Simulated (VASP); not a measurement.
A run of VASP 6.6.1:

Contents of INCAR:

```
SYSTEM = FeP
ALGO = Normal
EDIFF = 1E-7
ENCUT = 520
GGA = PE
ISIF = 2
ISMEAR = -1
ISPIN = 2
LASPH = .True.
LCHARG = .False.
LMAXMIX = 4
LORBIT = 11
LREAL = .False.
LWAVE = .False.
MAGMOM = 4 4 4 4 0 0 0 0
NBANDS = 40
NELM = 150
PREC = Accurate
SIGMA = 0.05
```

File KPOINTS:

```
k-points
0
Gamma
  5 7 4
  0 0 0
```

The input POSCAR:

```
FeP
1.0
    5.1870000000      0.0000000000      0.0000000000
    0.0000000000      3.0930000000      0.0000000000
    0.0000000000      0.0000000000      5.7930000000
Fe P
4 4
Direct
    0.9950000000      0.7500000000      0.2000000000
    0.0050000000      0.2500000000      0.8000000000
    0.5050000000      0.2500000000      0.7000000000
    0.4950000000      0.7500000000      0.3000000000
    0.8100000000      0.7500000000      0.5700000000
    0.1900000000      0.2500000000      0.4300000000
    0.6900000000      0.2500000000      0.0700000000
    0.3100000000      0.7500000000      0.9300000000
```

Potentials or basis: VASP PAW PBE potentials, release 64 (Fe, P).

Run with:

```bash
$ cat potpaw_PBE.64/Fe/POTCAR potpaw_PBE.64/P/POTCAR > POTCAR
$ mpirun -np 1 vasp_std > vasp.out
```

Hardware: 1 thread of Intel(R) Xeon(R) Platinum 8375C CPU @ 2.90GHz (Ice Lake), on a shared host.

**Question.** Estimate the wall time of this run.

**Answer.** It took 3.7 min on 1 thread of Intel(R) Xeon(R) Platinum 8375C CPU @ 2.90GHz (Ice Lake), on a shared host, peak memory 0.35 GiB. Counts: scf iterations 17, k points 36.
